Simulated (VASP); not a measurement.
# ScF3 (Pm-3m) in VASP: a series of runs

Runs on ScF3. Level: PBE. Tasks: single point.

All numbers are computed with VASP 6.6.1; they aren't measurements. Logs are shortened: lines on timing, memory, paths and dates and some standing lists are left out, and cuts for length are marked.

## 1. Starting point

Symmetry: Pm-3m, No. 221, cubic system. The conventional cell has a = 4.012 Å, b = 4.012 Å, c = 4.012 Å, α = 90.00°, β = 90.00°, γ = 90.00°. Sc (site symmetry m-3m) is surrounded by 6 F at 2.01 Å. Around F (site symmetry 4/mmm) lie 2 Sc at 2.01 Å.

## 2. Single point, PBE

The input, INCAR:

```
PREC = Accurate
ENCUT = 520
EDIFF = 1E-6
ISMEAR = -1
SIGMA = 0.02
LREAL = F
LASPH = T
NELM = 100
ALGO = Fast
ISIF = 2
LWAVE = F
LCHARG = T
GGA = PE
LELF = T
LVHAR = T
NBANDS = 24
```

The input, KPOINTS:

```
Automatic mesh
0
Gamma
  5 5 5
```

The input, POSCAR:

```
ScF3
1.0
    4.0124500000      0.0000000000      0.0000000000
    0.0000000000      4.0124500000      0.0000000000
    0.0000000000      0.0000000000      4.0124500000
Sc F
1 3
Direct
    0.0000000000      0.0000000000      0.0000000000
    0.0000000000      0.0000000000      0.5000000000
    0.0000000000      0.5000000000      0.0000000000
    0.5000000000      0.0000000000      0.0000000000
```

Potentials or basis: VASP PAW PBE potentials, release 64 (Sc_sv, F).

Started as:

```console
> cat potpaw_PBE.64/Sc_sv/POTCAR potpaw_PBE.64/F/POTCAR > POTCAR
> mpirun -np 1 vasp_std > vasp.out
```

OUTCAR:

```text
PREC = Accurate
   ENCUT = 520
   EDIFF = 1E-6
   ISMEAR = -1
   LREAL = F
   LASPH = T
   NELM = 100
   ISIF = 2
   GGA = PE

 ion  position               nearest neighbor table
   1  0.000  0.000  0.000-   2 2.01   3 2.01   4 2.01   2 2.01   3 2.01   4 2.01
   2  0.000  0.000  0.500-   1 2.01   1 2.01
   3  0.000  0.500  0.000-   1 2.01   1 2.01
   4  0.500  0.000  0.000-   1 2.01   1 2.01

  LATTYP: Found a simple cubic cell.
 ALAT       =     4.0124500000

  Lattice vectors:

 A1 = (   4.0124500000,   0.0000000000,   0.0000000000)
 A2 = (   0.0000000000,   4.0124500000,   0.0000000000)
 A3 = (   0.0000000000,   0.0000000000,   4.0124500000)

Analysis of symmetry for initial positions (statically):
=====================================================================
 Subroutine PRICEL returns:
 Original cell was already a primitive cell.

 Routine SETGRP: Setting up the symmetry group for a
 simple cubic supercell.

 Subroutine GETGRP returns: Found 48 space group operations
 (whereof 48 operations were pure point group operations)
 out of a pool of 48 trial point group operations.

The static configuration has the point symmetry O_h .

Analysis of symmetry for dynamics (positions and initial velocities):
=====================================================================
 Subroutine PRICEL returns:
 Original cell was already a primitive cell.

 Routine SETGRP: Setting up the symmetry group for a
 simple cubic supercell.

 Subroutine GETGRP returns: Found 48 space group operations
 (whereof 48 operations were pure point group operations)
 out of a pool of 48 trial point group operations.

The dynamic configuration has the point symmetry O_h .

 Subroutine INISYM returns: Found 48 space group operations
 (whereof 48 operations are pure point group operations),
 and found     1 'primitive' translations

----------------------------------------------------------------------------------------

                                     Primitive cell

  volume of cell :      64.5995

  direct lattice vectors                    reciprocal lattice vectors
     4.012450000  0.000000000  0.000000000     0.249224289  0.000000000  0.000000000
     0.000000000  4.012450000  0.000000000     0.000000000  0.249224289  0.000000000
     0.000000000  0.000000000  4.012450000     0.000000000  0.000000000  0.249224289

  length of vectors
     4.012450000  4.012450000  4.012450000     0.249224289  0.249224289  0.249224289

  position of ions in fractional coordinates (direct lattice)
     0.000000000  0.000000000  0.000000000
     0.000000000  0.000000000  0.500000000
     0.000000000  0.500000000  0.000000000
     0.500000000  0.000000000  0.000000000

  ion indices of the primitive-cell ions
   primitive index   ion index
                 1           1
                 2           2
                 3           3
                 4           4

----------------------------------------------------------------------------------------

 KPOINTS: Automatic mesh

Automatic generation of k-mesh.
 Grid dimensions read from file:
 generate k-points for:    5    5    5

 Generating k-lattice:

  Cartesian coordinates                     Fractional coordinates (reciprocal lattice)
     0.049844858  0.000000000  0.000000000     0.200000000  0.000000000  0.000000000
     0.000000000  0.049844858  0.000000000     0.000000000  0.200000000  0.000000000
     0.000000000  0.000000000  0.049844858     0.000000000  0.000000000  0.200000000

  Length of vectors
     0.049844858  0.049844858  0.049844858

  Shift w.r.t. Gamma in fractional coordinates (k-lattice)
     0.000000000  0.000000000  0.000000000

 Subroutine IBZKPT returns following result:
 ===========================================

 Found     10 irreducible k-points:

 Following reciprocal coordinates:
            Coordinates               Weight
  0.000000  0.000000  0.000000      1.000000
  0.200000  0.000000  0.000000      6.000000
  0.400000  0.000000  0.000000      6.000000
  0.200000  0.200000  0.000000     12.000000
  0.400000  0.200000  0.000000     24.000000
  0.400000  0.400000  0.000000     12.000000
  0.200000  0.200000  0.200000      8.000000
  0.400000  0.200000  0.200000     24.000000
  0.400000  0.400000  0.200000     24.000000
  0.400000  0.400000  0.400000      8.000000
   k-points           NKPTS =     10   k-points in BZ     NKDIM =     10   number of bands    NBANDS=     24
   number of dos      NEDOS =    301   number of ions     NIONS =      4
   total plane-waves  NPLWV =  27000
   dimension x,y,z NGX =    30 NGY =   30 NGZ =   30
   dimension x,y,z NGXF=    60 NGYF=   60 NGZF=   60
   ions per type =               1   3
   NGX,Y,Z   is equivalent  to a cutoff of  12.43, 12.43, 12.43 a.u.
   NGXF,Y,Z  is equivalent  to a cutoff of  24.86, 24.86, 24.86 a.u.
 SYSTEM =  unknown system
   PREC   = accura    normal or accurate (medium, high low for compatibility)
   ISTART =      0    job   : 0-new  1-cont  2-samecut
   ICHARG =      2    charge: 1-file 2-atom 10-const
   ISPIN  =      1    spin polarized calculation?
   LNONCOLLINEAR =      F non collinear calculations
   LSORBIT =      F    spin-orbit coupling
   LASPH  =      T    aspherical Exc in radial PAW
   ENCUT  =  520.0 eV  38.22 Ry    6.18 a.u.   7.46  7.46  7.46*2*pi/ulx,y,z
   NELM   =    100;   NELMIN=  2; NELMDL= -5     # of ELM steps
   EDIFF  = 0.1E-05   stopping-criterion for ELM
   LREAL  =      F    real-space projection
   EDIFFG = 0.1E-04   stopping-criterion for IOM
   NSW    =      0    number of steps for IOM
   IBRION =     -1    ionic relax: 0-MD 1-quasi-New 2-CG
   NFREE  =      0    steps in history (QN), initial steepest desc. (CG)
   ISIF   =      2    stress and relaxation
   ISYM   =      2    0-nonsym 1-usesym 2-fastsym
   POTIM  = 0.5000    time-step for ionic-motion
   TEBEG  =    0.0;   TEEND  =   0.0 temperature during run
   PSTRESS=    0.0 pullay stress
   NELECT =      32.0000    total number of electrons
   NUPDOWN=      -1.0000    fix difference up-down
   EMIN   =  10.00;   EMAX   =-10.00  energy-range for DOS
   EFERMI =   0.00;   METHOD = LEGACY
   ISMEAR =    -1;   SIGMA  =   0.02  broadening in eV -4-tet -1-fermi 0-gaus
   EFERMI_NEDOS =   21; number of points for ismear=-14 and -15
   IALGO  =     68    algorithm
   IMIX   =      4    mixing-type and parameters
     AMIX     =   0.40;   BMIX     =  1.00
     AMIX_MAG =   1.60;   BMIX_MAG =  1.00
  volume/ion in A,a.u.               =      16.15       108.98
  Fermi-wavevector in a.u.,A,eV,Ry     =   1.295334  2.447827 22.829091  1.677891
  Thomas-Fermi vector in A             =   2.426861
   LORBIT       =      0    0 simple, 1 ext, 2 COOP (PROOUT), +10 PAW based schemes
   GGA     = PE    functional components
   LHFCALC =     F    Hartree Fock is set to
   AEXX    =    0.0000 exact exchange contribution
   IVDW    =     0    specifies the selected vdW correction
   LEPSILON=     F    determine dielectric tensor
   LRPA    =     F    only Hartree local field effects (RPA)
 non-spin polarized calculation
 RMM-DIIS sequential band-by-band and
  energy-cutoff  :      520.00
  volume of cell :       64.60
 maximum number of plane-waves:      1763
 NGX is ok and might be reduce to    30
   NGX = 15   NGY = 15   NGZ = 15

 number of electron      31.9999964 magnetization

 Free energy of the ion-electron system (eV)
  ---------------------------------------------------
  ext. energy  EPLUGINS =         0.00000000
  ---------------------------------------------------
  free energy    TOTEN  =       -27.50800810 eV

  energy without entropy =      -27.50800810  energy(sigma->0) =      -27.50800810

 E-fermi :  -2.9429     XC(G=0):  -8.2009

 val. band max:       -3.5571448082   @ k =   0.4000   0.4000   0.4000
 cond. band min:       2.8208811295   @ k =   0.0000   0.0000   0.0000
 fundamental gap:      6.3780259377
 Fermi energy:        -2.9428679374

 k-point     1 :       0.0000    0.0000    0.0000
  band No.  band energies     occupation
      1     -49.4430      2.00000
      2     -28.1106      2.00000
      3     -28.1106      2.00000
      4     -28.1106      2.00000
      5     -23.5623      2.00000
      6     -23.2979      2.00000
[... 16 lines left out ...]
     23      12.7217      0.00000
     24      12.7241      0.00000

 k-point     2 :       0.2000    0.0000    0.0000
  band No.  band energies     occupation
      1     -49.4414      2.00000
      2     -28.2724      2.00000
      3     -28.1092      2.00000
      4     -28.1092      2.00000
      5     -23.4969      2.00000
      6     -23.2959      2.00000
[... 16 lines left out ...]
     23      10.7826      0.00000
     24      13.1025      0.00000

 k-point     3 :       0.4000    0.0000    0.0000
  band No.  band energies     occupation
      1     -49.4387      2.00000
      2     -28.5041      2.00000
      3     -28.1068      2.00000
      4     -28.1068      2.00000
      5     -23.4708      2.00000
      6     -23.2927      2.00000
[... 16 lines left out ...]
     23       8.7309      0.00000
     24      13.8315      0.00000

 k-point     4 :       0.2000    0.2000    0.0000
  band No.  band energies     occupation
      1     -49.4397      2.00000
      2     -28.2722      2.00000
      3     -28.2694      2.00000
      4     -28.1077      2.00000
      5     -23.4181      2.00000
      6     -23.0962      2.00000
[... 16 lines left out ...]
     23      10.9280      0.00000
     24      11.3145      0.00000

 k-point     5 :       0.4000    0.2000    0.0000
  band No.  band energies     occupation
      1     -49.4370      2.00000
      2     -28.5023      2.00000
      3     -28.2682      2.00000
      4     -28.1053      2.00000
      5     -23.3961      2.00000
      6     -23.0556      2.00000
[... 73 lines left out ...]
 k-point     8 :       0.4000    0.2000    0.2000
  band No.  band energies     occupation
      1     -49.4353      2.00000
      2     -28.5005      2.00000
      3     -28.2679      2.00000
      4     -28.2652      2.00000
      5     -23.1290      2.00000
      6     -23.0110      2.00000
[... 16 lines left out ...]
     23       9.3185      0.00000
     24      11.9133      0.00000

 k-point     9 :       0.4000    0.4000    0.2000
  band No.  band energies     occupation
      1     -49.4327      2.00000
      2     -28.4980      2.00000
      3     -28.4971      2.00000
      4     -28.2639      2.00000
      5     -23.0683      2.00000
      6     -22.5906      2.00000
[... 16 lines left out ...]
     23      10.0262      0.00000
     24      10.0700      0.00000

 k-point    10 :       0.4000    0.4000    0.4000
  band No.  band energies     occupation
      1     -49.4300      2.00000
      2     -28.4955      2.00000
      3     -28.4942      2.00000
      4     -28.4942      2.00000
      5     -22.5985      2.00000
      6     -22.5726      2.00000
[... 16 lines left out ...]
     23      10.3499      0.00000
     24      11.1690      0.00000

------------------------ aborting loop because EDIFF is reached ----------------------------------------

  FORCE on cell =-STRESS in cart. coord.  units (eV):
  Direction    XX          YY          ZZ          XY          YZ          ZX
  --------------------------------------------------------------------------------------
  -------------------------------------------------------------------------------------
  Total        1.6998761      1.6998761      1.6998761      0.0000000      0.0000000      0.0000000
  in kB       42.1598399     42.1598399     42.1598399      0.0000000      0.0000000      0.0000000
  external PRESSURE =      42.1598399 kB  Pullay stress =       0.0000000 kB

 VOLUME and BASIS-vectors are now :
 -----------------------------------------------------------------------------
  energy-cutoff  :      520.00
  volume of cell :       64.60
      direct lattice vectors                 reciprocal lattice vectors
     4.012450000  0.000000000  0.000000000     0.249224289  0.000000000  0.000000000
     0.000000000  4.012450000  0.000000000     0.000000000  0.249224289  0.000000000
     0.000000000  0.000000000  4.012450000     0.000000000  0.000000000  0.249224289

 POSITION                                       TOTAL-FORCE (eV/Angst)
 -----------------------------------------------------------------------------------
      0.00000      0.00000      0.00000         0.000000      0.000000      0.000000
      0.00000      0.00000      2.00623         0.000000      0.000000      0.000000
      0.00000      2.00623      0.00000         0.000000      0.000000      0.000000
      2.00623      0.00000      0.00000         0.000000      0.000000      0.000000
 -----------------------------------------------------------------------------------
    total drift:                                0.000000      0.000000      0.000000

  FREE ENERGIE OF THE ION-ELECTRON SYSTEM (eV)
  ---------------------------------------------------
  free  energy   TOTEN  =       -27.5080080974 eV

  energy  without entropy=      -27.5080080974  energy(sigma->0) =      -27.50800810
```

It took 11 s on 1 thread of Intel Xeon 6975P-C (Granite Rapids), shared host; peak memory 0.16 GiB.

Results:

```yaml
Free_energy: -27.5080 eV
Pressure: 4.2 GPa
Band_gap_on_the_k_mesh: 6.38 eV, indirect (least direct gap 6.84 eV)
```

Caveat: an odd mesh through Γ misses points on the zone boundary, where band edges often lie. PBE gaps usually lie below the measured ones, often by a third to a half.

(Continued in part 2 of 2.)
